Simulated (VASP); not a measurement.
## CeSiPt3: pressure against volume scale, fitted and tested on a withheld row

System: CeSiPt3, 1 Ce, 1 Si and 3 Pt in the cell, space group P4mm. From the study “CeSiPt3 with PBEsol + D3(BJ) + U: from relaxation to properties”.

Method: PBEsol with D3(BJ), DFT+U (Ce f 7 eV), zero-moment start; plane waves and PAW (Ce, Si, Pt) (VASP 6.6.1). Settings shared by all rows: PAW datasets (Ce, Si, Pt), PAW release PBE 64, 5×5×4 k-mesh, ENCUT 400 eV, ISMEAR 1, SIGMA 0.2 eV. At PBEsol + D3(BJ) + U the magnetic starts gave no state below the non-magnetic one; other levels were not tested for magnetism. Spin-orbit coupling is left out, and with elements this heavy it would split and shift bands near the Fermi level. The k-sampling is coarse for a metal, so the Fermi level, pressures and the shape of the cell carry errors. Modes at Γ alone can't show that the crystal is stable at other wave vectors. No search among competing phases was made, and a listed structure need not be the one stable at ambient conditions. All values are for a static lattice at zero temperature.

The table, with one value held back:

```tsv
volume scale	pressure (GPa)
0.94	15.48
0.96	9.69
0.98	4.55
1	-0.01
1.02	?
1.04	-7.73
1.06	-11.03
```

**Question.** What pressure should the row at volume scale = 1.02 hold? Fit a suitable law to the other rows.

**Law.** The bulk modulus is B = −dP/d ln V, and it changes with volume, so the pressure is fitted as a parabola in u = ln(V/1). In symbols, P = c0 + c1 u + c2 u², with pressure in GPa.

**Fit.** Least squares on 6 rows gives c0 = -0.033053, c1 = -218.11 and c2 = 517.32.

```tsv
volume scale	u	computed	fit	computed − fit
0.94	-0.061875	15.48	15.443	0.037
0.96	-0.040822	9.69	9.733	-0.043
0.98	-0.020203	4.55	4.585	-0.035
1	0	-0.01	-0.033	0.023
1.04	0.039221	-7.73	-7.792	0.062
1.06	0.058269	-11.03	-10.986	-0.044
```

At V = 1, where u = 0, the slope gives B = −dP/d ln V = 218 GPa. The fit crosses zero pressure at u = -1.5e-4, V = 0.9998.

Shape and fractional positions are held, so this modulus can lie above that of a cell free to relax.

**Prediction.** At volume scale = 1.02, u = 0.019803, so the law predicts -4.149 GPa. The computed value is -4.10 GPa, 0.049 above the prediction (1.2 % of it). The row lies between fitted rows, so this is an interpolation. The miss is about equal to the rms residual of the fit, 0.042.

Measured cost of this study's runs, whether or not they are used above (VASP, SCF, PBEsol+U+D3(BJ), spin-polarised, CeSiPt3, 5 atoms, k-mesh 5×5×4, cutoff 400 eV): 7 runs, 16 to 24 s each, on 8 MPI ranks of Intel Xeon 6975P-C (Granite Rapids), shared host.

[Lines on the potential files, build, host, timing and source positions are cut from VASP's logs without a mark.]

[Logs are printed without paths, hosts, clocks, repeated set-up lines and the standing remarks that a program may print on its own settings, such as how far it seeks lower states.]

[Hosts, paths, dates, database ids (printed as entryN), source tags and the programs' standing remarks are cut or masked in the printed files.]

[A measured line is paired with the nearest computed mode of its activity, which favours agreement.]

[In band tables of VASP the shares of atoms and orbitals are scaled to a sum of 1 inside the atoms' spheres.]
